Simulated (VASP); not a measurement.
# Li2NiF4 (Imma) in VASP: electric field gradients with PBEsol+U

Aim: the electric field gradients of Li2NiF4 with PBEsol+U.

All numbers are computed with VASP 6.6.1; they aren't measurements. Logs are shortened: lines on timing, memory, paths and dates and some standing lists are left out, and cuts for length are marked.

## (1) The cell of the first run

It takes space group Imma (No. 74, orthorhombic). Conventional cell: a = 5.754 Å, b = 5.899 Å, c = 8.200 Å, α = 90.00°, β = 90.00°, γ = 90.00°. Within 2.6 Å of Ni (site symmetry 2/m) lie 6 F at 1.97 to 2.01 Å. Within 2.5 Å of F (site symmetry m) lie 2 Li at 1.89 to 2.03 Å and 2 Ni at 2.01 Å. F (site symmetry m) has 3 Li at 1.87 to 1.99 Å and 1 Ni at 1.97 Å within 2.5 Å. Within 2.5 Å of Li (site symmetry mm2) lie 4 F at 1.87 to 1.89 Å. Li (site symmetry 2/m) has 6 F at 1.99 to 2.03 Å within 2.6 Å.

## (2) Electric field gradients, PBEsol+U, collinear spin, antiferromagnetic start

The input, INCAR:

```
PREC = Accurate
ENCUT = 520
EDIFF = 1E-8
ISMEAR = -1
SIGMA = 0.02
LREAL = False
LASPH = True
NELM = 150
ALGO = Normal
ISIF = 2
LWAVE = False
LCHARG = False
ISPIN = 2
MAGMOM = -1.7 1.7 0 0 0 0 0 0 0 0 0 0 0 0
LORBIT = 11
LMAXMIX = 4
LDAU = True
LDAUTYPE = 2
LDAUL = 2 -1 -1
LDAUU = 5 0 0
LDAUJ = 0 0 0
LDAUPRINT = 1
GGA = PS
LEFG = True
NBANDS = 61
KPAR = 4
```

The input, KPOINTS:

```
regular mesh
0
Gamma
  5 5 5
```

The input, POSCAR:

```
Li2NiF4
1.0
   -2.8769086451      2.9496268703      4.0997588655
    2.8769086451     -2.9496268703      4.0997588655
    2.8769086451      2.9496268703     -4.0997588655
Ni F Li
2 8 4
Direct
    0.5000000000      0.0000000000      0.5000000000
    0.0000000000      0.0000000000      0.0000000000
    0.7473935628      0.7597064881      0.5123129254
    0.2764408277      0.7601092613      0.5163315665
    0.7473935628      0.2350806374      0.9876870746
    0.7437776948      0.7601092613      0.9836684335
    0.2562223052      0.2398907387      0.0163315665
    0.7235591723      0.2398907387      0.4836684335
    0.2526064372      0.7649193626      0.0123129254
    0.2526064372      0.2402935119      0.4876870746
    0.8869285007      0.6369285007      0.2500000000
    0.5000000000      0.0000000000      0.0000000000
    0.5000000000      0.5000000000      0.5000000000
    0.1130714993      0.3630714993      0.7500000000
```

Potentials or basis: VASP PAW PBE potentials, release 64 (Ni, F, Li_sv).

Run with:

```sh
cat potpaw_PBE.64/Ni/POTCAR potpaw_PBE.64/F/POTCAR potpaw_PBE.64/Li_sv/POTCAR > POTCAR
mpirun -np 4 vasp_std > vasp.out
```

OUTCAR:

```text
PREC = Accurate
   ENCUT = 520
   EDIFF = 1E-8
   ISMEAR = -1
   LREAL = False
   LASPH = True
   NELM = 150
   ISIF = 2
   ISPIN = 2
   LORBIT = 11
   GGA = PS

 ion  position               nearest neighbor table
   1  0.500  0.000  0.500-   4 1.97   8 1.97   5 2.01   9 2.01   3 2.01  10 2.01   2 2.95   2 2.95

   2  0.000  0.000  0.000-   6 1.97   7 1.97   3 2.01  10 2.01   9 2.01   5 2.01   1 2.95   1 2.95

   3  0.747  0.760  0.512-  11 1.89   2 2.01   1 2.01  13 2.03
   4  0.276  0.760  0.516-  11 1.87   1 1.97  12 1.99  13 1.99
   5  0.747  0.235  0.988-  11 1.89   1 2.01   2 2.01  12 2.03
   6  0.744  0.760  0.984-  11 1.87   2 1.97  12 1.99  13 1.99
   7  0.256  0.240  0.016-  14 1.87   2 1.97  12 1.99  13 1.99
   8  0.724  0.240  0.484-  14 1.87   1 1.97  12 1.99  13 1.99
   9  0.253  0.765  0.012-  14 1.89   1 2.01   2 2.01  12 2.03
  10  0.253  0.240  0.488-  14 1.89   2 2.01   1 2.01  13 2.03
  11  0.887  0.637  0.250-   4 1.87   6 1.87   5 1.89   3 1.89
  12  0.500  0.000  0.000-   4 1.99   8 1.99   7 1.99   6 1.99   5 2.03   9 2.03
  13  0.500  0.500  0.500-   6 1.99   7 1.99   4 1.99   8 1.99   3 2.03  10 2.03
  14  0.113  0.363  0.750-   8 1.87   7 1.87   9 1.89  10 1.89

  LATTYP: Found a body centered orthorhombic cell.
 ALAT       =     5.7538172902
 B/A-ratio  =     1.0252765152
 C/A-ratio  =     1.4250570217

  Lattice vectors:

 A1 = (  -2.8769086451,   2.9496268703,   4.0997588655)
 A2 = (   2.8769086451,  -2.9496268703,   4.0997588655)
 A3 = (   2.8769086451,   2.9496268703,  -4.0997588655)

Analysis of symmetry for initial positions (statically):
=====================================================================
 Subroutine PRICEL returns:
 Original cell was already a primitive cell.

 Routine SETGRP: Setting up the symmetry group for a
 body centered orthorhombic supercell.

 Subroutine GETGRP returns: Found  8 space group operations
 (whereof  4 operations were pure point group operations)
 out of a pool of  8 trial point group operations.

The static configuration has the point symmetry C_2h.
 The point group associated with its full space group is D_2h.

Analysis of symmetry for dynamics (positions and initial velocities):
=====================================================================
 Subroutine PRICEL returns:
 Original cell was already a primitive cell.

 Routine SETGRP: Setting up the symmetry group for a
 body centered orthorhombic supercell.

 Subroutine GETGRP returns: Found  8 space group operations
 (whereof  4 operations were pure point group operations)
 out of a pool of  8 trial point group operations.

The dynamic configuration has the point symmetry C_2h.
 The point group associated with its full space group is D_2h.

Analysis of structural, dynamic, and magnetic symmetry:
=====================================================================
 Subroutine PRICEL returns:
 Original cell was already a primitive cell.

 Routine SETGRP: Setting up the symmetry group for a
 body centered orthorhombic supercell.

 Subroutine GETGRP returns: Found  8 space group operations
 (whereof  4 operations were pure point group operations)
 out of a pool of  8 trial point group operations.

The overall configuration has the point symmetry C_2h.
 The point group associated with its full space group is D_2h.

 Subroutine INISYM returns: Found  8 space group operations
 (whereof  4 operations are pure point group operations),
 and found     1 'primitive' translations

----------------------------------------------------------------------------------------

                                     Primitive cell

  volume of cell :     139.1591

  direct lattice vectors                    reciprocal lattice vectors
    -2.876908645  2.949626870  4.099758866     0.000000000  0.169512966  0.121958392
[... 3084 lines left out ...]
  -------------------------------------------------------------------------------------
  Total       -0.3599985     -0.5230664     -0.5661054      0.0000000      0.0000000      0.0000000
  in kB       -4.1447640     -6.0222104     -6.5177307      0.0000000      0.0000000      0.0000000
  external PRESSURE =      -5.5615684 kB  Pullay stress =       0.0000000 kB

 VOLUME and BASIS-vectors are now :
 -----------------------------------------------------------------------------
  energy-cutoff  :      520.00
  volume of cell :      139.16
      direct lattice vectors                 reciprocal lattice vectors
    -2.876908645  2.949626870  4.099758866     0.000000000  0.169512966  0.121958392
     2.876908645 -2.949626870  4.099758866     0.173797663  0.000000000  0.121958392
     2.876908645  2.949626870 -4.099758866     0.173797663  0.169512966  0.000000000

 POSITION                                       TOTAL-FORCE (eV/Angst)
 -----------------------------------------------------------------------------------
      0.00000      2.94963      0.00000         0.000000     -0.000000      0.000000
      0.00000      0.00000      0.00000         0.000000     -0.000000      0.000000
      1.50930      1.47481      4.07839         0.284873     -0.000000      0.001100
      2.87691      0.09634      2.13277         0.000000     -0.002736      0.247381
      1.36761      4.42444     -0.02137        -0.284873      0.000000      0.001100
      2.87691      2.85328      2.13277         0.000000      0.002736      0.247381
     -0.00000      0.09634      1.96699         0.000000     -0.002736     -0.247381
     -0.00000      2.85328      1.96699         0.000000      0.002736     -0.247381
      1.50930     -1.47481      4.12113         0.284873     -0.000000     -0.001100
      1.36761      1.47481      0.02137        -0.284873      0.000000     -0.001100
      0.00000      1.47481      5.22251         0.000000     -0.000000     -0.005670
     -1.43845      1.47481      2.04988         0.000000     -0.000000      0.000000
      1.43845      1.47481      2.04988         0.000000     -0.000000      0.000000
      2.87691      1.47481     -1.12275         0.000000      0.000000      0.005670
 -----------------------------------------------------------------------------------
    total drift:                                0.000000      0.000000     -0.000000

  FREE ENERGIE OF THE ION-ELECTRON SYSTEM (eV)
  ---------------------------------------------------
  free  energy   TOTEN  =       -67.5120240808 eV

  energy  without entropy=      -67.5120240808  energy(sigma->0) =      -67.51202408

 Electric field gradients (V/A^2)
---------------------------------------------------------------------
 ion       V_xx      V_yy      V_zz      V_xy      V_xz      V_yz
---------------------------------------------------------------------
   1      19.114    10.537   -29.651    -0.004    -0.003     3.527
   2      19.115    10.536   -29.651    -0.003    -0.002    -3.531
   3      20.239    30.177   -50.416     0.001    -6.938     0.001
   4     -36.997   -19.602    56.599     0.000     0.002     1.665
   5      20.236    30.179   -50.415     0.001     6.941     0.002
   6     -36.996   -19.602    56.598     0.001     0.002    -1.663
   7     -36.996   -19.602    56.598     0.001     0.002    -1.663
   8     -36.997   -19.602    56.599     0.000     0.002     1.665
   9      20.236    30.179   -50.415     0.001     6.941     0.002
  10      20.239    30.177   -50.416     0.001    -6.938     0.001
  11       0.280    -0.348     0.068     0.004     0.003     0.003
  12      -0.143    -0.450     0.592     0.004    -0.474     0.003
  13      -0.144    -0.449     0.593     0.005     0.482     0.005
  14       0.280    -0.348     0.068     0.004     0.003     0.003
---------------------------------------------------------------------

 Electric field gradients after diagonalization (V/A^2)
 (convention: |V_zz| > |V_xx| > |V_yy|)
----------------------------------------------------------------------
 ion       V_xx      V_yy      V_zz     asymmetry (V_yy - V_xx)/ V_zz
----------------------------------------------------------------------
   1      19.114    10.844   -29.958       0.276
   2      19.115    10.844   -29.959       0.276
   3      30.177    20.914   -51.090       0.181
   4     -36.997   -19.638    56.635       0.306
   5      30.179    20.911   -51.090       0.181
   6     -36.996   -19.638    56.635       0.306
   7     -36.996   -19.638    56.635       0.306
   8     -36.997   -19.638    56.635       0.306
   9      30.179    20.911   -51.090       0.181
  10      30.177    20.914   -51.090       0.181
  11       0.280     0.068    -0.348       0.611
  12      -0.450    -0.375     0.825       0.091
  13      -0.449    -0.382     0.831       0.080
  14       0.280     0.068    -0.348       0.611
----------------------------------------------------------------------

           NMR quadrupolar parameters

 Cq : quadrupolar parameter    Cq=e*Q*V_zz/h
 eta: asymmetry parameters     (V_yy - V_xx)/ V_zz
 Q  : nuclear electric quadrupole moment in mb (millibarn)
----------------------------------------------------------------------
 ion       Cq(MHz)       eta       Q (mb)
----------------------------------------------------------------------
   1      -0.072       0.276       1.000
   2      -0.072       0.276       1.000
   3      -0.124       0.181       1.000
   4       0.137       0.306       1.000
   5      -0.124       0.181       1.000
   6       0.137       0.306       1.000
   7       0.137       0.306       1.000
   8       0.137       0.306       1.000
   9      -0.124       0.181       1.000
  10      -0.124       0.181       1.000
  11      -0.001       0.611       1.000
  12       0.002       0.091       1.000
  13       0.002       0.080       1.000
  14      -0.001       0.611       1.000
----------------------------------------------------------------------

 total charge

# of ion       s       p       d       tot
------------------------------------------
    1        0.320   0.421   8.222   8.963
    2        0.320   0.421   8.222   8.963
    3        1.730   4.370   0.000   6.101
    4        1.729   4.380   0.000   6.109
    5        1.730   4.370   0.000   6.101
    6        1.729   4.380   0.000   6.109
    7        1.729   4.380   0.000   6.109
    8        1.729   4.380   0.000   6.109
    9        1.730   4.370   0.000   6.101
   10        1.730   4.370   0.000   6.101
   11        2.020   0.057   0.000   2.078
   12        2.016   0.052   0.000   2.068
   13        2.016   0.052   0.000   2.068
   14        2.020   0.057   0.000   2.078
--------------------------------------------------
tot         22.550  36.063  16.444  75.057

 magnetization (x)

# of ion       s       p       d       tot
------------------------------------------
    1       -0.005  -0.004  -1.803  -1.813
    2        0.005   0.004   1.803   1.813
    3        0.000   0.000   0.000   0.000
    4       -0.002  -0.030   0.000  -0.032
    5        0.000   0.000   0.000   0.000
    6        0.002   0.030   0.000   0.032
    7        0.002   0.030   0.000   0.032
    8       -0.002  -0.030   0.000  -0.032
    9        0.000   0.000   0.000   0.000
   10        0.000   0.000   0.000   0.000
   11        0.000   0.000   0.000   0.000
   12        0.000   0.000   0.000   0.000
   13        0.000   0.000   0.000   0.000
   14        0.000   0.000   0.000   0.000
--------------------------------------------------
tot          0.000   0.000   0.000   0.000
```

It took 3.6 min on 4 MPI ranks of Intel Xeon 6975P-C (Granite Rapids), shared host; peak memory 0.61 GiB.

Results:

```
Free energy                                           : -67.5120 eV
Largest force                                         : 0.285 eV/Å
Band gap on the k mesh                                : 4.57 eV (least direct gap 4.75 eV)
Net moment                                            : 0.00 μB per cell
Site moments                                          : Ni -1.81, +1.81; F +0.00, -0.03, +0.03 (each value once); Li +0.00 μB
Largest electric field gradient by atom               : Ni -30.0; F -51.1, +56.6 (each value once); Li -0.3, +0.8 (each value once) V/Å²
Valence electrons inside the program's atomic spheres : Ni 8.96; F 6.10, 6.11 (each value once); Li 2.08, 2.07 (each value once)
```

Forces on the atoms (eV/Å):
```
Ni   0.000  0.000  0.000
Ni   0.000  0.000  0.000
F    0.285  0.000  0.001
F    0.000 -0.003  0.247
F   -0.285  0.000  0.001
F    0.000  0.003  0.247
F    0.000 -0.003 -0.247
F    0.000  0.003 -0.247
F    0.285  0.000 -0.001
F   -0.285  0.000 -0.001
Li   0.000  0.000 -0.006
Li   0.000  0.000  0.000
Li   0.000  0.000  0.000
Li   0.000  0.000  0.006
```

Levels at points of the mesh, in eV from the valence-band top:
Spin up:
```csv
k point,band 41,band 42,band 43,band 44,band 45,band 46,band 47,band 48
"(0.00, 0.00, 0.00)",-0.59,-0.54,-0.42,0.00,4.78,4.87,5.96,10.27
```
Spin down:
```tsv
k point	band 40	band 41	band 42	band 43	band 44	band 45	band 46	band 47	band 48	band 49
(0.00, 0.00, 0.00)	-1.09	-0.59	-0.54	-0.42	0.00	4.78	4.87	5.96	10.27	10.34
```

Electric field gradients, principal values (V/Å²):
| atom | least | middle | greatest (by size) |
| --- | --- | --- | --- |
| 1 Ni | 10.844 | 19.114 | -29.958 |
| 2 Ni | 10.844 | 19.115 | -29.959 |
| 3 F | 20.914 | 30.177 | -51.090 |
| 4 F | -19.638 | -36.997 | 56.635 |
| 5 F | 20.911 | 30.179 | -51.090 |
| 6 F | -19.638 | -36.996 | 56.635 |
| 7 F | -19.638 | -36.996 | 56.635 |
| 8 F | -19.638 | -36.997 | 56.635 |
| 9 F | 20.911 | 30.179 | -51.090 |
| 10 F | 20.914 | 30.177 | -51.090 |
| 11 Li | 0.068 | 0.280 | -0.348 |
| 12 Li | -0.375 | -0.450 | 0.825 |
| 13 Li | -0.382 | -0.449 | 0.831 |
| 14 Li | 0.068 | 0.280 | -0.348 |

Eigenvalues of the final occupation matrices:
```
    site  spin  trace               eigenvalues
site 1 d     1   3.22  0.13 0.15 0.98 0.98 0.98
site 1 d     2   5.03  0.98 0.98 0.98 1.04 1.04
site 2 d     1   5.03  0.98 0.98 0.98 1.04 1.04
site 2 d     2   3.22  0.13 0.15 0.98 0.98 0.98
```

Caveat: the cutoff is under 1.25 times the usual one of these potentials, so pressure, stress and relaxed cells hold a basis-set (Pulay) error; without QUAD_EFG the Cq values of the log hold for a quadrupole moment of 1 mb, not for the nuclei; the PAW data sets were made with another functional, which shifts forces and pressure a little.
